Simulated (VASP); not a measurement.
# Gap, carriers and strain in KI, part 2 of 6

The runs below take KI at its given cell and follow the band edges through several levels. The start is a computed cell from the Materials Project.

VASP 6.6.1, plane waves and PAW; the level of theory is named at each step.

So far, least gap on mesh and path (eV): step 3 (bands on a dense mesh) 3.00.

**5. Bands with spin-orbit coupling**

This step: LDA, spin-orbit coupling; plane waves and PAW (K_sv, I) (VASP 6.6.1).

Spin-orbit coupling can split and shift the band edges, more so for heavy elements, so the bands are solved again with spinors.

The input, INCAR:

```
SYSTEM = KI
PREC = Accurate
ENCUT = 400
EDIFF = 1E-06
NELM = 100
ISMEAR = 0
SIGMA = 0.02
LREAL = .FALSE.
ALGO = Normal
GGA = CA
LNONCOLLINEAR = .TRUE.
MAGMOM = 0 0 0 0 0 0
NBANDS = 28
GGA_COMPAT = .FALSE.
LASPH = .TRUE.
LSORBIT = .TRUE.
LORBIT = 11
LWAVE = .FALSE.
LCHARG = .FALSE.
KPAR = 4
ISIF = 2
```

The input, POSCAR:

```
KI
1.0
    4.2911970000      0.0000000000      0.0000000000
    0.0000000000      4.2911970000      0.0000000000
    0.0000000000      0.0000000000      4.2911970000
K I
1 1
Direct
    0.0000000000      0.0000000000      0.0000000000
    0.5000000000      0.5000000000      0.5000000000
```

The input, KPOINTS:

```
Automatic mesh
0
Gamma
6 6 6
0 0 0
```

The input, KPOINTS_OPT:

```
Line mode
16
Line-mode
Reciprocal
  0.00000000   0.00000000   0.00000000 GAMMA
  0.00000000   0.50000000   0.00000000 X

  0.00000000   0.50000000   0.00000000 X
  0.50000000   0.50000000   0.00000000 M

  0.50000000   0.50000000   0.00000000 M
  0.00000000   0.00000000   0.00000000 GAMMA

  0.00000000   0.00000000   0.00000000 GAMMA
  0.50000000   0.50000000   0.50000000 R

  0.50000000   0.50000000   0.50000000 R
  0.00000000   0.50000000   0.00000000 X

  0.50000000   0.50000000   0.00000000 M
  0.50000000   0.50000000   0.50000000 R
```

Potentials, in the order of the species: K_sv and I (LDA family, release 64).

On the command line:

```sh
mpirun -np 4 vasp_ncl
```

The program printed:

```text
[... set-up lines as in an earlier step ...]
 entering main loop
       N       E                     dE             d eps       ncg     rms          rms(c)
DAV:   1     0.889828494534E+02    0.88983E+02   -0.56453E+03  1120   0.803E+02
DAV:   2     0.111621688265E+01   -0.87867E+02   -0.83562E+02  1352   0.235E+02
DAV:   3    -0.607415286595E+01   -0.71904E+01   -0.71528E+01  1832   0.561E+01
DAV:   4    -0.630203137054E+01   -0.22788E+00   -0.22720E+00  1632   0.965E+00
DAV:   5    -0.630722454587E+01   -0.51932E-02   -0.51923E-02  1644   0.124E+00    0.436E+00
DAV:   6    -0.621195845933E+01    0.95266E-01   -0.60719E-02  1428   0.209E+00    0.289E+00
DAV:   7    -0.618931804831E+01    0.22640E-01   -0.45150E-02  1488   0.126E+00    0.197E+00
DAV:   8    -0.618690566318E+01    0.24124E-02   -0.13251E-02  1612   0.734E-01    0.494E-01
DAV:   9    -0.618631858026E+01    0.58708E-03   -0.60009E-03  1428   0.476E-01    0.109E-01
DAV:  10    -0.618631514293E+01    0.34373E-05   -0.22516E-04  1568   0.970E-02    0.630E-02
DAV:  11    -0.618632525683E+01   -0.10114E-04   -0.30612E-05  1608   0.283E-02    0.317E-02
DAV:  12    -0.618632821758E+01   -0.29608E-05   -0.16140E-05  1480   0.273E-02    0.594E-03
DAV:  13    -0.618632836203E+01   -0.14445E-06   -0.27321E-07  1200   0.392E-03
   1 F= -.61863284E+01 E0= -.61863284E+01  d E =-.440067E-16  mag=     0.0000     0.0000     0.0000
 Start KPOINTS_OPT (optional k-point list driver)
k-point batch [1-20\96]
       N       E                     dE             ncg
DAV:   1    -0.995407491693E+03   -0.38538E+04     1120
DAV:   2    -0.284879117254E+04   -0.18534E+04     1344
DAV:   3    -0.299818878984E+04   -0.14940E+03     1836
DAV:   4    -0.300384778884E+04   -0.56590E+01     1632
DAV:   5    -0.300397290984E+04   -0.12512E+00     1680
DAV:   6    -0.300397524590E+04   -0.23361E-02     1600
DAV:   7    -0.300397529837E+04   -0.52465E-04     1744
DAV:   8    -0.300397530003E+04   -0.16614E-05     1508
DAV:   9    -0.300397530008E+04   -0.56665E-07     1204
[...]
k-point batch [81-96\96]
       N       E                     dE             ncg
DAV:   1     0.139819924949E+03   -0.84118E+04      896
DAV:   2    -0.114138852847E+04   -0.12812E+04     1108
DAV:   3    -0.124386039947E+04   -0.10247E+03     1440
DAV:   4    -0.124633234157E+04   -0.24719E+01     1280
DAV:   5    -0.124639004865E+04   -0.57707E-01     1400
DAV:   6    -0.124639128284E+04   -0.12342E-02     1324
DAV:   7    -0.124639132665E+04   -0.43805E-04     1456
DAV:   8    -0.124639132813E+04   -0.14764E-05     1104
DAV:   9    -0.124639132822E+04   -0.92248E-07      884
```

Wall time 38 s (4 MPI ranks of Intel Xeon Platinum 8488C (Sapphire Rapids), shared host); peak memory 0.97 GiB; 2.5 min of CPU time.

OUTCAR, selected parts (step 5):

```text
   k-points           NKPTS =     20   k-points in BZ     NKDIM =     20   number of bands    NBANDS=     28

   NELECT =      16.0000    total number of electrons

 E-fermi :   0.8476

 k-point     1 :       0.0000    0.0000    0.0000
  band No.  band energies     occupation
    ...
     12      -0.3913      1.00000
     13       0.6275      1.00000
     14       0.6275      1.00000
     15       0.6275      1.00000
     16       0.6275      1.00000
     17       3.6735      0.00000
     18       3.6735      0.00000
     19       5.2215      0.00000
     20       5.2215      0.00000
     21       5.2215      0.00000
    ...

  Total       -0.8128869     -0.8128869     -0.8128869      0.0000000      0.0000000      0.0000000
  in kB      -16.4818260    -16.4818260    -16.4818260      0.0000000      0.0000000      0.0000000
  external PRESSURE =     -16.4818260 kB  Pullay stress =       0.0000000 kB

  FREE ENERGIE OF THE ION-ELECTRON SYSTEM (eV)
  ---------------------------------------------------
  free  energy   TOTEN  =        -6.1863283620 eV

  energy  without entropy=       -6.1863283620  energy(sigma->0) =       -6.18632836

 Spin-Orbit-Coupling matrix elements
 Ion:    1  E_soc:     -0.0088853
 Ion:    2  E_soc:     -0.2652721

 magnetization (x)
# of ion       s       p       d       tot
------------------------------------------
    1        0.000  -0.000   0.000   0.000
    2        0.000   0.000   0.000   0.000
--------------------------------------------------
tot          0.000  -0.000   0.000   0.000

 magnetization (y)
# of ion       s       p       d       tot
------------------------------------------
    1        0.000  -0.000  -0.000   0.000
    2        0.000   0.000  -0.000  -0.000
--------------------------------------------------
tot          0.000  -0.000  -0.000   0.000

 magnetization (z)
# of ion       s       p       d       tot
------------------------------------------
    1        0.000   0.000   0.000   0.000
    2       -0.000   0.000  -0.000  -0.000
--------------------------------------------------
tot         -0.000   0.000   0.000  -0.000

[... 8 parts as in an earlier step ...]

[... 9 further parts left out ...]
```

LASPH is switched on together with spin-orbit coupling, so the change from the scalar run holds both.

Numbers from this step:

```yaml
scf_cycles: 13
bands: 28
free_energy_toten: -6.186 eV
fermi_energy: 0.8476 eV
pressure: -1.648 GPa
least_gap_on_mesh_and_path: 2.933 eV
least_direct_gap_on_mesh_and_path: 3.046 eV
```

The spin moment in the PAW sphere vanishes on all atoms.

On-site spin-orbit energy by atom:

```tsv
atom	on-site spin-orbit energy (eV)
K1	-0.009
I2	-0.265
```

The electronic bands at the labelled points (eV, zero at the valence-band top; v1 is the highest filled band, c1 the lowest empty one):

```tsv
point	v4	v3	v2	v1	c1	c2	c3	c4
Γ	-0.11	-0.11	-0.11	-0.11	2.93	2.93	4.48	4.48
0.53 of the way	-0.62	-0.62	-0.07	-0.07	4.11	4.11	4.98	4.98
X	-0.66	-0.66	-0.04	-0.04	5.15	5.15	5.86	5.86
0.47 of the way	-1.14	-1.14	-0.14	-0.14	4.78	4.78	5.47	5.47
M	-1.58	-1.58	0.00	0.00	3.59	3.59	5.42	5.42
0.47 of the way	-1.20	-1.20	-0.20	-0.20	4.77	4.77	5.17	5.17
Γ	-0.11	-0.11	-0.11	-0.11	2.93	2.93	4.48	4.48
0.53 of the way	-1.12	-1.12	-1.01	-1.01	5.42	5.42	5.83	5.83
R	-1.52	-1.52	-1.52	-1.52	5.33	5.33	5.35	5.35
0.53 of the way	-1.20	-1.20	-0.76	-0.76	4.97	4.97	5.48	5.48
X	-0.66	-0.66	-0.04	-0.04	5.15	5.15	5.86	5.86
jump to M	-1.58	-1.58	0.00	0.00	3.59	3.59	5.42	5.42
0.53 of the way	-1.54	-1.54	-1.00	-1.00	4.37	4.37	5.78	5.78
R	-1.52	-1.52	-1.52	-1.52	5.33	5.33	5.35	5.35
```

Of the projections kept (K, I), the largest for each band there; the rest of the weight can lie on other orbitals:

```tsv
point	v4	v3	v2	v1	c1	c2	c3	c4
Γ	I 0.98	I 0.98	I 0.98	I 0.98	I 0.60	I 0.60	K 0.76	K 0.76
X	I 0.99	I 0.99	I 0.98	I 0.98	I 0.58	I 0.58	K 1.00	K 1.00
M	I 0.95	I 0.95	I 1.00	I 1.00	K 0.73	K 0.73	K 0.64	K 0.64
Γ	I 0.98	I 0.98	I 0.98	I 0.98	I 0.60	I 0.60	K 0.76	K 0.76
R	I 0.97	I 0.97	I 0.97	I 0.97	K 0.60	K 0.60	K 0.57	K 0.57
X	I 0.99	I 0.99	I 0.98	I 0.98	I 0.58	I 0.58	K 1.00	K 1.00
```

**6. Effective masses with spin-orbit coupling**

The masses are taken again with the coupling, at the edges of the step before.

Changes to INCAR since step 5:

```diff
@@ -3,3 +3,3 @@
 ENCUT = 400
-EDIFF = 1E-06
+EDIFF = 1E-08
 NELM = 100
@@ -20,2 +20 @@
 KPAR = 4
-ISIF = 2
```

POSCAR is that of step 5.

KPOINTS is that of step 5.

The input, KPOINTS_OPT:

```
points round the band edges
26
Reciprocal
  0.5000000000   0.5000000000   0.0000000000 1
  0.0000000000   0.0000000000   0.0000000000 1
  0.4945362783   0.5000000000   0.0000000000 1
  0.5054637217   0.5000000000   0.0000000000 1
  0.5000000000   0.4945362783   0.0000000000 1
  0.5000000000   0.5054637217   0.0000000000 1
  0.5000000000   0.5000000000  -0.0054637217 1
  0.5000000000   0.5000000000   0.0054637217 1
  0.4795110436   0.5000000000   0.0000000000 1
  0.5204889564   0.5000000000   0.0000000000 1
  0.5000000000   0.4795110436   0.0000000000 1
  0.5000000000   0.5204889564   0.0000000000 1
  0.5000000000   0.5000000000  -0.0204889564 1
  0.5000000000   0.5000000000   0.0204889564 1
 -0.0054637217   0.0000000000   0.0000000000 1
  0.0054637217   0.0000000000   0.0000000000 1
  0.0000000000  -0.0054637217   0.0000000000 1
  0.0000000000   0.0054637217   0.0000000000 1
  0.0000000000   0.0000000000  -0.0054637217 1
  0.0000000000   0.0000000000   0.0054637217 1
 -0.0204889564   0.0000000000   0.0000000000 1
  0.0204889564   0.0000000000   0.0000000000 1
  0.0000000000  -0.0204889564   0.0000000000 1
  0.0000000000   0.0204889564   0.0000000000 1
  0.0000000000   0.0000000000  -0.0204889564 1
  0.0000000000   0.0000000000   0.0204889564 1
```

On the command line:

```sh
mpirun -np 4 vasp_ncl
```

The program printed:

```text
[... set-up lines as in an earlier step ...]
 entering main loop
       N       E                     dE             d eps       ncg     rms          rms(c)
[... 10 cycles as in an earlier step ...]
DAV:  11    -0.618632525793E+01   -0.10115E-04   -0.30623E-05  1640   0.283E-02    0.317E-02
DAV:  12    -0.618632821735E+01   -0.29594E-05   -0.16126E-05  1480   0.273E-02    0.594E-03
DAV:  13    -0.618632836690E+01   -0.14955E-06   -0.32109E-07  1596   0.391E-03    0.467E-03
DAV:  14    -0.618632836347E+01    0.34247E-08   -0.49080E-08  1648   0.147E-03
   1 F= -.61863284E+01 E0= -.61863284E+01  d E =-.469793E-16  mag=     0.0000    -0.0000     0.0000
 Start KPOINTS_OPT (optional k-point list driver)
k-point batch [1-20\26]
       N       E                     dE             ncg
DAV:   1    -0.114119125840E+04   -0.67622E+04     1120
DAV:   2    -0.287718647292E+04   -0.17360E+04     1384
DAV:   3    -0.301335021429E+04   -0.13616E+03     1840
DAV:   4    -0.301680537246E+04   -0.34552E+01     1560
DAV:   5    -0.301690229685E+04   -0.96924E-01     1752
DAV:   6    -0.301690401265E+04   -0.17158E-02     1624
DAV:   7    -0.301690405851E+04   -0.45861E-04     1776
DAV:   8    -0.301690405966E+04   -0.11444E-05     1588
DAV:   9    -0.301690405970E+04   -0.38473E-07     1620
DAV:  10    -0.301690405970E+04   -0.19968E-08     1056
k-point batch [21-26\26]
       N       E                     dE             ncg
DAV:   1     0.319859328145E+04   -0.29848E+03      336
DAV:   2     0.263301954482E+04   -0.56557E+03      424
DAV:   3     0.259201582455E+04   -0.41004E+02      544
DAV:   4     0.259083887811E+04   -0.11769E+01      472
DAV:   5     0.259079518427E+04   -0.43694E-01      500
DAV:   6     0.259079442046E+04   -0.76381E-03      500
DAV:   7     0.259079440110E+04   -0.19357E-04      528
DAV:   8     0.259079440062E+04   -0.47607E-06      476
DAV:   9     0.259079440061E+04   -0.17462E-07      496
DAV:  10     0.259079440060E+04   -0.69122E-09      340
```

Wall time 25 s (4 MPI ranks); peak memory 1 GiB.

Parts of OUTCAR (step 6):

```text
   NELECT =      16.0000    total number of electrons

 E-fermi :   0.8475

 k-point     1 :       0.0000    0.0000    0.0000
  band No.  band energies     occupation
    ...
     12      -0.3912      1.00000
     13       0.6276      1.00000
     14       0.6276      1.00000
     15       0.6276      1.00000
     16       0.6276      1.00000
     17       3.6736      0.00000
     18       3.6736      0.00000
     19       5.2215      0.00000
     20       5.2215      0.00000
     21       5.2215      0.00000
    ...

  Total       -0.8122392     -0.8122392     -0.8122392      0.0000000      0.0000000     -0.0000000
  in kB      -16.4686946    -16.4686946    -16.4686946      0.0000000      0.0000000     -0.0000000
  external PRESSURE =     -16.4686946 kB  Pullay stress =       0.0000000 kB

  FREE ENERGIE OF THE ION-ELECTRON SYSTEM (eV)
  ---------------------------------------------------
  free  energy   TOTEN  =        -6.1863283635 eV

  energy  without entropy=       -6.1863283635  energy(sigma->0) =       -6.18632836

 Spin-Orbit-Coupling matrix elements
 Ion:    1  E_soc:     -0.0088853
 Ion:    2  E_soc:     -0.2652734

 magnetization (x)
# of ion       s       p       d       tot
------------------------------------------
    1        0.000   0.000  -0.000   0.000
    2        0.000   0.000   0.000   0.000
--------------------------------------------------
tot          0.000   0.000  -0.000   0.000

 magnetization (y)
# of ion       s       p       d       tot
------------------------------------------
    1        0.000   0.000   0.000   0.000
    2        0.000   0.000  -0.000  -0.000
--------------------------------------------------
tot          0.000   0.000  -0.000   0.000

 magnetization (z)
# of ion       s       p       d       tot
------------------------------------------
    1       -0.000   0.000   0.000  -0.000
    2        0.000   0.000   0.000   0.000
--------------------------------------------------
tot         -0.000   0.000   0.000  -0.000

[... 10 parts as in an earlier step ...]

[... 8 further parts left out ...]
```

This step gave:

```
SCF cycles   : 14
Fermi energy : 0.8475 eV
pressure     : -1.647 GPa
```

The spin moment in the PAW sphere vanishes on all atoms.

On-site spin-orbit energy by atom:

```tsv
atom	on-site spin-orbit energy (eV)
K1	-0.009
I2	-0.265
```

Central differences; holes have negative curvature. Effective masses along the Cartesian axes:

```tsv
edge	band from the gap	direction	step (Å⁻¹)	mass (electron masses)
VBM	-1	x	0.008	-2.584
VBM	-2	x	0.008	-2.584
VBM	-1	y	0.008	-2.584
VBM	-2	y	0.008	-2.584
VBM	-1	z	0.008	-0.3501
VBM	-2	z	0.008	-0.3501
VBM	-1	x	0.03	-2.577
VBM	-2	x	0.03	-2.577
VBM	-1	y	0.03	-2.577
VBM	-2	y	0.03	-2.577
VBM	-1	z	0.03	-0.3511
VBM	-2	z	0.03	-0.3511
CBM	1	x	0.008	0.2816
CBM	2	x	0.008	0.2816
CBM	1	y	0.008	0.2816
CBM	2	y	0.008	0.2816
CBM	1	z	0.008	0.2816
CBM	2	z	0.008	0.2816
CBM	1	x	0.03	0.2735
CBM	2	x	0.03	0.2735
CBM	1	y	0.03	0.2735
CBM	2	y	0.03	0.2735
CBM	1	z	0.03	0.2735
CBM	2	z	0.03	0.2735
```

(Part 2 of 6 ends here.)

[Lines on the potential files, build, host, timing and source positions are cut from VASP's logs without a mark.]

[Logs are printed without paths, hosts, clocks, repeated set-up lines and the standing remarks that a program may print on its own settings, such as how far it seeks lower states.]

[Hosts, paths, dates, database ids (printed as entryN), source tags and the programs' standing remarks are cut or masked in the printed files.]

[In band tables of VASP the shares of atoms and orbitals are scaled to a sum of 1 inside the atoms' spheres.]
